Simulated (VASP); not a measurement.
# LaIr2 (Fd-3m) in VASP: further runs

Runs on LaIr2. Level: r2SCAN. Tasks: single point.

Program: VASP 6.6.1. These are calculated values, not measurements. Logs are shortened: lines on timing, memory, paths and dates and some standing lists are left out, and cuts for length are marked.

**1. The cell of the first run**

The structure is cubic, space group Fd-3m (No. 227). Conventional cell: a = 7.704 Å, b = 7.704 Å, c = 7.704 Å, α = 90.00°, β = 90.00°, γ = 90.00°. La (site symmetry -43m) has 12 Ir at 3.19 Å and 4 La at 3.34 Å within 4.2 Å. Ir (site symmetry -3m) has 6 Ir at 2.72 Å and 6 La at 3.19 Å within 3.6 Å.

**2. Single point, r2SCAN**

Input file POSCAR:

```
LaIr2
1.0
    0.0000000000      3.8517689327      3.8517689327
    3.8517689327      0.0000000000      3.8517689327
    3.8517689327      3.8517689327      0.0000000000
La Ir
2 4
Direct
    0.0000000000      0.0000000000      0.0000000000
    0.2500000000      0.2500000000      0.2500000000
    0.6250000000      0.6250000000      0.6250000000
    0.1250000000      0.6250000000      0.6250000000
    0.6250000000      0.6250000000      0.1250000000
    0.6250000000      0.1250000000      0.6250000000
```

Input file INCAR.step1:

```
SYSTEM = LaIr2
ALGO = Normal ; EDIFF = 1E-4
ENCUT = 520 ; GGA = PE
ISMEAR = -1 ; LASPH = .True.
LCHARG = .False. ; LREAL = .False.
LWAVE = .True. ; NBANDS = 38
NELM = 100 ; PREC = Accurate
SIGMA = 0.1
```

Input file INCAR.step2:

```
SYSTEM = LaIr2
ALGO = Normal ; EDIFF = 1E-7
ENCUT = 520 ; ISIF = 2
ISMEAR = -1 ; ISTART = 1
LASPH = .True. ; LCHARG = .True.
LELF = .True. ; LMIXTAU = .True.
LREAL = .False. ; LVHAR = .True.
LWAVE = .False. ; METAGGA = R2SCAN
NBANDS = 38 ; NELM = 100
PREC = Accurate ; SIGMA = 0.1
```

Input file KPOINTS:

```
k-points
0
Gamma
  7 7 7
  0 0 0
```

Potentials or basis: VASP PAW PBE potentials, release 64 (La, Ir).

Run with:

```sh
> cat potpaw_PBE.64/La/POTCAR potpaw_PBE.64/Ir/POTCAR > POTCAR
> cp INCAR.step1 INCAR
> mpirun -np 1 vasp_std > vasp.out
> cp INCAR.step2 INCAR
> mpirun -np 1 vasp_std > vasp.out
```

OUTCAR:

```text
SYSTEM = LaIr2
   EDIFF = 1E-7
   ENCUT = 520
   ISIF = 2
   ISMEAR = -1
   ISTART = 1
   LASPH = .True.
   LREAL = .False.
   METAGGA = R2SCAN
   NELM = 100
   PREC = Accurate

 ion  position               nearest neighbor table
   1  0.000  0.000  0.000-   3 3.19   5 3.19   6 3.19   3 3.19   4 3.19   5 3.19   3 3.19   4 3.19
                             6 3.19   4 3.19   5 3.19   6 3.19   2 3.34   2 3.34   2 3.34   2 3.34
   2  0.250  0.250  0.250-   4 3.19   5 3.19   6 3.19   3 3.19   4 3.19   6 3.19   3 3.19   4 3.19
                             5 3.19   3 3.19   5 3.19   6 3.19   1 3.34   1 3.34   1 3.34   1 3.34
   3  0.625  0.625  0.625-   4 2.72   5 2.72   6 2.72   5 2.72   6 2.72   4 2.72   1 3.19   2 3.19
                             1 3.19   2 3.19   1 3.19   2 3.19
   4  0.125  0.625  0.625-   3 2.72   5 2.72   6 2.72   3 2.72   5 2.72   6 2.72   2 3.19   1 3.19
                             1 3.19   2 3.19   2 3.19   1 3.19
   5  0.625  0.625  0.125-   3 2.72   3 2.72   4 2.72   6 2.72   6 2.72   4 2.72   1 3.19   2 3.19
                             1 3.19   2 3.19   1 3.19   2 3.19
   6  0.625  0.125  0.625-   3 2.72   5 2.72   3 2.72   4 2.72   5 2.72   4 2.72   2 3.19   1 3.19
                             2 3.19   2 3.19   1 3.19   1 3.19

  LATTYP: Found a face centered cubic cell.
 ALAT       =     7.7035378654

  Lattice vectors:

 A1 = (   0.0000000000,   3.8517689327,   3.8517689327)
 A2 = (   3.8517689327,   0.0000000000,   3.8517689327)
 A3 = (   3.8517689327,   3.8517689327,   0.0000000000)

Analysis of symmetry for initial positions (statically):
=====================================================================
 Subroutine PRICEL returns:
 Original cell was already a primitive cell.

 Routine SETGRP: Setting up the symmetry group for a
 face centered cubic supercell.

 Subroutine GETGRP returns: Found 48 space group operations
 (whereof 24 operations were pure point group operations)
 out of a pool of 48 trial point group operations.

The static configuration has the point symmetry T_d .
 The point group associated with its full space group is O_h .

Analysis of symmetry for dynamics (positions and initial velocities):
=====================================================================
 Subroutine PRICEL returns:
 Original cell was already a primitive cell.

 Routine SETGRP: Setting up the symmetry group for a
 face centered cubic supercell.

 Subroutine GETGRP returns: Found 48 space group operations
 (whereof 24 operations were pure point group operations)
 out of a pool of 48 trial point group operations.

The dynamic configuration has the point symmetry T_d .
 The point group associated with its full space group is O_h .

 Subroutine INISYM returns: Found 48 space group operations
 (whereof 24 operations are pure point group operations),
 and found     1 'primitive' translations

----------------------------------------------------------------------------------------

                                     Primitive cell

  volume of cell :     114.2906

  direct lattice vectors                    reciprocal lattice vectors
     0.000000000  3.851768933  3.851768933    -0.129810487  0.129810487  0.129810487
     3.851768933  0.000000000  3.851768933     0.129810487 -0.129810487  0.129810487
     3.851768933  3.851768933  0.000000000     0.129810487  0.129810487 -0.129810487

  length of vectors
     5.447223864  5.447223864  5.447223864     0.224838358  0.224838358  0.224838358

  position of ions in fractional coordinates (direct lattice)
     0.000000000  0.000000000  0.000000000
     0.250000000  0.250000000  0.250000000
     0.625000000  0.625000000  0.625000000
     0.125000000  0.625000000  0.625000000
     0.625000000  0.625000000  0.125000000
     0.625000000  0.125000000  0.625000000

  ion indices of the primitive-cell ions
   primitive index   ion index
                 1           1
                 2           2
                 3           3
                 4           4
                 5           5
                 6           6

----------------------------------------------------------------------------------------

 KPOINTS: k-points

Automatic generation of k-mesh.
 Grid dimensions read from file:
 generate k-points for:    7    7    7

 Generating k-lattice:

  Cartesian coordinates                     Fractional coordinates (reciprocal lattice)
    -0.018544355  0.018544355  0.018544355     0.142857143  0.000000000  0.000000000
     0.018544355 -0.018544355  0.018544355     0.000000000  0.142857143  0.000000000
     0.018544355  0.018544355 -0.018544355     0.000000000  0.000000000  0.142857143

  Length of vectors
     0.032119765  0.032119765  0.032119765

  Shift w.r.t. Gamma in fractional coordinates (k-lattice)
     0.000000000  0.000000000  0.000000000

 Subroutine IBZKPT returns following result:
 ===========================================

 Found     20 irreducible k-points:

 Following reciprocal coordinates:
            Coordinates               Weight
  0.000000  0.000000  0.000000      1.000000
  0.142857  0.000000  0.000000      8.000000
  0.285714  0.000000  0.000000      8.000000
  0.428571  0.000000  0.000000      8.000000
  0.142857  0.142857  0.000000      6.000000
  0.285714  0.142857  0.000000     24.000000
[... 12 lines left out ...]
 -0.428571  0.428571  0.142857     24.000000
 -0.285714  0.428571  0.142857     24.000000
   k-points           NKPTS =     20   k-points in BZ     NKDIM =     20   number of bands    NBANDS=     38
   number of dos      NEDOS =    301   number of ions     NIONS =      6
   total plane-waves  NPLWV =  74088
   dimension x,y,z NGX =    42 NGY =   42 NGZ =   42
   dimension x,y,z NGXF=    84 NGYF=   84 NGZF=   84
   ions per type =               2   4
   NGX,Y,Z   is equivalent  to a cutoff of  12.82, 12.82, 12.82 a.u.
   NGXF,Y,Z  is equivalent  to a cutoff of  25.64, 25.64, 25.64 a.u.
 SYSTEM =  LaIr2
   PREC   = accura    normal or accurate (medium, high low for compatibility)
   ISTART =      1    job   : 0-new  1-cont  2-samecut
   ICHARG =      0    charge: 1-file 2-atom 10-const
   ISPIN  =      1    spin polarized calculation?
   LNONCOLLINEAR =      F non collinear calculations
   LSORBIT =      F    spin-orbit coupling
   LASPH  =      T    aspherical Exc in radial PAW
   ENCUT  =  520.0 eV  38.22 Ry    6.18 a.u.  10.13 10.13 10.13*2*pi/ulx,y,z
   NELM   =    100;   NELMIN=  2; NELMDL=  0     # of ELM steps
   EDIFF  = 0.1E-06   stopping-criterion for ELM
   LREAL  =      F    real-space projection
   EDIFFG = 0.1E-05   stopping-criterion for IOM
   NSW    =      0    number of steps for IOM
   IBRION =     -1    ionic relax: 0-MD 1-quasi-New 2-CG
   NFREE  =      0    steps in history (QN), initial steepest desc. (CG)
   ISIF   =      2    stress and relaxation
   ISYM   =      2    0-nonsym 1-usesym 2-fastsym
   POTIM  = 0.5000    time-step for ionic-motion
   TEBEG  =    0.0;   TEEND  =   0.0 temperature during run
   PSTRESS=    0.0 pullay stress
   NELECT =      58.0000    total number of electrons
   NUPDOWN=      -1.0000    fix difference up-down
   EMIN   =  10.00;   EMAX   =-10.00  energy-range for DOS
   EFERMI =   0.00;   METHOD = LEGACY
   ISMEAR =    -1;   SIGMA  =   0.10  broadening in eV -4-tet -1-fermi 0-gaus
   EFERMI_NEDOS =   21; number of points for ismear=-14 and -15
   IALGO  =     38    algorithm
   IMIX   =      4    mixing-type and parameters
     AMIX     =   0.40;   BMIX     =  1.00
     AMIX_MAG =   1.60;   BMIX_MAG =  1.00
  volume/ion in A,a.u.               =      19.05       128.55
  Fermi-wavevector in a.u.,A,eV,Ry     =   1.305812  2.467627 23.199900  1.705145
  Thomas-Fermi vector in A             =   2.436656
   LORBIT       =      0    0 simple, 1 ext, 2 COOP (PROOUT), +10 PAW based schemes
   METAGGA = R2SCAN    functional components
   LHFCALC =     F    Hartree Fock is set to
   AEXX    =    0.0000 exact exchange contribution
   IVDW    =     0    specifies the selected vdW correction
   LEPSILON=     F    determine dielectric tensor
   LRPA    =     F    only Hartree local field effects (RPA)
 non-spin polarized calculation
  energy-cutoff  :      520.00
  volume of cell :      114.29
 maximum number of plane-waves:      3119
 NGX is ok and might be reduce to    42
   NGX = 21   NGY = 21   NGZ = 21

 number of electron      57.9999998 magnetization

 Free energy of the ion-electron system (eV)
  ---------------------------------------------------
  ext. energy  EPLUGINS =         0.00000000
  ---------------------------------------------------
  free energy    TOTEN  =      -273.86194961 eV

  energy without entropy =     -273.74827369  energy(sigma->0) =     -273.80511165

 E-fermi :   9.8459     XC(G=0): -13.3034

 val. band max:        9.8360431310   @ k =   0.1429   0.0000   0.0000
 cond. band min:       9.8650942479   @ k =  -0.4286   0.4286   0.1429
 fundamental gap:      0.0290511169
 Fermi energy:         9.8459056321

 k-point     1 :       0.0000    0.0000    0.0000
  band No.  band energies     occupation
      1     -23.6282      2.00000
      2     -23.1359      2.00000
      3      -7.4127      2.00000
      4      -7.4127      2.00000
      5      -7.4127      2.00000
      6      -6.4362      2.00000
[... 30 lines left out ...]
     37      12.5944      0.00000
     38      12.5965      0.00000

 k-point     2 :       0.1429    0.0000    0.0000
  band No.  band energies     occupation
      1     -23.6097      2.00000
      2     -23.1549      2.00000
      3      -7.4262      2.00000
      4      -7.4262      2.00000
      5      -7.4005      2.00000
      6      -6.4706      2.00000
[... 30 lines left out ...]
     37      12.4665      0.00000
     38      12.6296      0.00000
[... 695 lines left out ...]
     37      12.6455      0.00000
     38      12.7506      0.00000

 k-point    20 :      -0.2857    0.4286    0.1429
  band No.  band energies     occupation
      1     -23.4164      2.00000
      2     -23.3505      2.00000
      3      -7.6935      2.00000
      4      -7.6035      2.00000
      5      -7.0277      2.00000
      6      -6.8117      2.00000
[... 30 lines left out ...]
     37      12.7185      0.00000
     38      12.8242      0.00000

------------------------ aborting loop because EDIFF is reached ----------------------------------------

  FORCE on cell =-STRESS in cart. coord.  units (eV):
  Direction    XX          YY          ZZ          XY          YZ          ZX
  --------------------------------------------------------------------------------------
  -------------------------------------------------------------------------------------
  Total        0.3057587      0.3057587      0.3057587      0.0000000     -0.0000000      0.0000000
  in kB        4.2862627      4.2862627      4.2862627      0.0000000     -0.0000000      0.0000000
  external PRESSURE =       4.2862627 kB  Pullay stress =       0.0000000 kB

 VOLUME and BASIS-vectors are now :
 -----------------------------------------------------------------------------
  energy-cutoff  :      520.00
  volume of cell :      114.29
      direct lattice vectors                 reciprocal lattice vectors
     0.000000000  3.851768933  3.851768933    -0.129810487  0.129810487  0.129810487
     3.851768933  0.000000000  3.851768933     0.129810487 -0.129810487  0.129810487
     3.851768933  3.851768933  0.000000000     0.129810487  0.129810487 -0.129810487

 POSITION                                       TOTAL-FORCE (eV/Angst)
 -----------------------------------------------------------------------------------
      0.00000      0.00000      0.00000         0.000000     -0.000000     -0.000000
      1.92588      1.92588      1.92588        -0.000000      0.000000      0.000000
      4.81471      4.81471      4.81471        -0.000000      0.000000      0.000000
      4.81471      2.88883      2.88883        -0.000000      0.000000      0.000000
      2.88883      2.88883      4.81471        -0.000000      0.000000      0.000000
      2.88883      4.81471      2.88883        -0.000000      0.000000      0.000000
 -----------------------------------------------------------------------------------
    total drift:                                0.000000      0.000000      0.000000

  FREE ENERGIE OF THE ION-ELECTRON SYSTEM (eV)
  ---------------------------------------------------
  free  energy   TOTEN  =      -273.8619496062 eV

  energy  without entropy=     -273.7482736939  energy(sigma->0) =     -273.80511165
```

Run time: 14 min. Hardware: 1 thread of Oxide Virtual Turin-like, shared host; peak memory 0.3 GiB.

What came out:

```yaml
Free_energy: -273.8619 eV
Pressure: 0.4 GPa
Band_gap_on_the_k_mesh: zero (bands 29 and 30 overlap by 1.05 eV)
```

Caveat: the PAW data sets were made with another functional, which shifts forces and pressure a little; spin-orbit coupling is left out, which moves the levels of the heavy elements.

(Continued in part 2 of 2.)
